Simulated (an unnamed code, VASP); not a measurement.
# Cross-check of As4Se3 (Pnma) between VASP and the unnamed code, part 3 of 3

Aim: how closely do two programs agree when they are given the same cell, functional and k mesh? Of the first pair: The structure shown is the start of the unnamed-code relaxation below; VASP solves that cell, so the two are compared at the walk's first step.

VASP 6.6.1 and the unnamed code.

So far. Step 3 (VASP: single point, LDA, start cell, pair 1): The run ends at a pressure of -1.49 GPa, with forces up to 0.065 eV/Å.

### 6. VASP: single point, LDA, relaxed cell, pair 2

Level of this step: LDA; plane waves and PAW (As, Se) (VASP).

The same cell, functional (in two slightly different forms), mesh and smearing now go to VASP, with its own data sets.

Input file INCAR:

```
SYSTEM = As4Se3
PREC = Accurate
ENCUT = 500
EDIFF = 1E-06
NELM = 120
ISMEAR = -1
SIGMA = 0.01
LREAL = .FALSE.
ALGO = Normal
GGA = PW92
NBANDS = 96
LORBIT = 11
LWAVE = .FALSE.
LCHARG = .FALSE.
ISIF = 2
LASPH = .TRUE.
GGA_COMPAT = .FALSE.
EFERMI = MIDGAP
KPAR = 4
```

Input file POSCAR:

```
As4Se3
1.0
    9.0361370101      0.0000000000      0.0000000000
    0.0000000000      7.7104563241      0.0000000000
    0.0000000000      0.0000000000     10.0025280600
As Se
16 12
Direct
    0.0362908558      0.2500000000      0.0873688156
    0.5362908558      0.2500000000      0.4126311844
    0.9637091442      0.7500000000      0.9126311844
    0.4637091442      0.7500000000      0.5873688156
    0.1595614406      0.2500000000      0.5711977987
    0.6595614406      0.2500000000      0.9288022013
    0.8404385594      0.7500000000      0.4288022013
    0.3404385594      0.7500000000      0.0711977987
    0.3625746373      0.0874557450      0.2674695883
    0.8625746373      0.4125442550      0.2325304117
    0.6374253627      0.5874557450      0.7325304117
    0.1374253627      0.9125442550      0.7674695883
    0.6374253627      0.9125442550      0.7325304117
    0.1374253627      0.5874557450      0.7674695883
    0.3625746373      0.4125442550      0.2674695883
    0.8625746373      0.0874557450      0.2325304117
    0.1631170168      0.0179649356      0.4117296754
    0.6631170168      0.4820350644      0.0882703246
    0.8368829832      0.5179649356      0.5882703246
    0.3368829832      0.9820350644      0.9117296754
    0.8368829832      0.9820350644      0.5882703246
    0.3368829832      0.5179649356      0.9117296754
    0.1631170168      0.4820350644      0.4117296754
    0.6631170168      0.0179649356      0.0882703246
    0.4186159515      0.2500000000      0.6229130907
    0.9186159515      0.2500000000      0.8770869093
    0.5813840485      0.7500000000      0.3770869093
    0.0813840485      0.7500000000      0.1229130907
```

Input file KPOINTS:

```
Automatic mesh
0
Gamma
3 4 3
0 0 0
```

Potentials, in the order of the species: As and Se (LDA family, release 64).

Launch:

```console
mpirun -np 4 vasp_std
```

The log of the run:

```text
[banner, memory and clock lines left out]
running    4 mpi-ranks, on    1 nodes
[...]
[... a notice as in an earlier step ...]

 [... a notice as in an earlier step ...]

 LDA part: xc-table for (Slater(with rela. corr.)+PW92), standard interpolation
 POSCAR, INCAR and KPOINTS ok, starting setup
[...]
entering main loop
       N       E                     dE             d eps       ncg     rms          rms(c)
DAV:   1     0.781778171993E+03    0.78178E+03   -0.59539E+04  2304   0.129E+03
DAV:   2    -0.517698094488E+02   -0.83355E+03   -0.80341E+03  2816   0.211E+02
DAV:   3    -0.134534949962E+03   -0.82765E+02   -0.81447E+02  2680   0.687E+01
DAV:   4    -0.137279974374E+03   -0.27450E+01   -0.27200E+01  3096   0.121E+01
[...]
DAV:  12    -0.135842407562E+03    0.18920E-04   -0.13470E-04  2864   0.245E-02    0.218E-02
DAV:  13    -0.135842408300E+03   -0.73867E-06   -0.22262E-05  2848   0.113E-02    0.990E-03
DAV:  14    -0.135842409284E+03   -0.98417E-06   -0.31206E-06  2216   0.433E-03
   1 F= -.13584241E+03 E0= -.13584241E+03  d E =-.548286E-21
```

From OUTCAR (step 6):

```text
  Total        1.5527977      1.1309990      1.5404768      0.0000000      0.0000000      0.0000000
  in kB        3.5698733      2.6001604      3.5415476      0.0000000      0.0000000      0.0000000
  external PRESSURE =       3.2371937 kB  Pullay stress =       0.0000000 kB

 POSITION                                       TOTAL-FORCE (eV/Angst)
 -----------------------------------------------------------------------------------
      0.32793      1.92761      0.87391         0.082610     -0.000000     -0.005023
      4.84600      1.92761      4.12736         0.082610     -0.000000      0.005023
      8.70821      5.78284      9.12862        -0.082610     -0.000000      0.005023
      4.19014      5.78284      5.87517        -0.082610     -0.000000     -0.005023
      1.44182      1.92761      5.71342        -0.051291     -0.000000      0.056935
      5.95989      1.92761      9.29037        -0.051291     -0.000000     -0.056935
      7.59432      5.78284      4.28911         0.051291     -0.000000     -0.056935
      3.07625      5.78284      0.71216         0.051291     -0.000000      0.056935
      3.27627      0.67432      2.67537         0.005857     -0.052799     -0.054767
      7.79434      3.18090      2.32589         0.005857      0.052799      0.054767
      5.75986      4.52955      7.32716        -0.005857     -0.052799      0.054767
      1.24179      7.03613      7.67664        -0.005857      0.052799     -0.054767
      5.75986      7.03613      7.32716        -0.005857      0.052799      0.054767
      1.24179      4.52955      7.67664        -0.005857     -0.052799     -0.054767
[...]
-----------------------------------------------------------------------------------
    total drift:                               -0.000000      0.000000     -0.000000

  FREE ENERGIE OF THE ION-ELECTRON SYSTEM (eV)
  ---------------------------------------------------
  free  energy   TOTEN  =      -135.8424092845 eV

  energy  without entropy=     -135.8424092845  energy(sigma->0) =     -135.84240928

[... 1 part as in an earlier step ...]

[... 2 further parts left out ...]
[key lines of the parts left out:]
E-fermi :   3.8408
```

The run ends at a pressure of 0.32 GPa, with forces up to 0.083 eV/Å.

### 7. Comparison

What differs besides the data sets and the points named for the pairs above, as far as they apply: the data sets hold 432 valence electrons in the unnamed code (on its default PAW (the set named soft_2) files) and 152 in VASP; the cutoff is 420 eV in the unnamed code and 500 eV in VASP; the unnamed code's pressure holds a Pulay correction, VASP's none. Total energies have different zeros and are not compared.

The two programs side by side:

| quantity | unnamed code | VASP | difference |
| --- | --- | --- | --- |
| pressure (GPa) | -0.01 | 0.32 | -0.33 |
| gap on the k mesh (eV) | 0.903 | 0.905 | -0.003 |

Forces on 7 of the 28 atoms, those with the largest forces and the largest differences (eV/Å; atoms numbered as in POSCAR):

| atom | unnamed code x, y, z | VASP x, y, z |
| --- | --- | --- |
| As1 | 0.000, 0.000, 0.000 | 0.083, 0.000, -0.005 |
| As2 | 0.000, 0.000, 0.000 | 0.083, 0.000, 0.005 |
| As3 | 0.000, 0.000, 0.000 | -0.083, 0.000, 0.005 |
| As4 | 0.000, 0.000, 0.000 | -0.083, 0.000, -0.005 |
| As5 | 0.000, 0.000, 0.001 | -0.051, 0.000, 0.057 |
| As6 | 0.000, 0.000, -0.001 | -0.051, 0.000, -0.057 |
| As7 | 0.000, 0.000, -0.001 | 0.051, 0.000, -0.057 |

The forces differ by 39 meV/Å r.m.s., where the r.m.s. force is 0.001 eV/Å in the unnamed code and 0.039 eV/Å in VASP: the atoms lie near their places of rest in the unnamed code, so a percentage would say little (all taken over all components). A gap on the mesh is an upper bound, since the band edges may lie between its points.

### 8. Outcome

```json
{
 "r.m.s. force difference (single point, LDA, start cell, pair 1)": "41 meV/Å",
 "r.m.s. force difference (single point, LDA, relaxed cell, pair 2)": "39 meV/Å"
}
```

The r.m.s. force difference is 41 meV/Å (single point, LDA, start cell, pair 1), beyond the 12 meV/Å picked in this series as the mark of a large difference. The data sets hold unlike numbers of valence electrons (432 in the unnamed code and 152 in VASP), so part of the differences may come from the potentials. What causes the difference of the single point, LDA, start cell, pair 1 pair stays open here. What causes the difference of the single point, LDA, relaxed cell, pair 2 pair stays open here. Such differences can come from data sets, numerical settings and the points named under the comparisons, not from the functional's error against experiment.

[Lines on the potential files, build, host, timing and source positions are cut from VASP's logs without a mark.]

[Logs are printed without paths, hosts, clocks, repeated set-up lines and the standing remarks that a program may print on its own settings, such as how far it seeks lower states.]

[Hosts, paths, dates, database ids (printed as entryN), source tags and the programs' standing remarks are cut or masked in the printed files.]

[VASP runs that did not converge can be left out without a line of their own.]
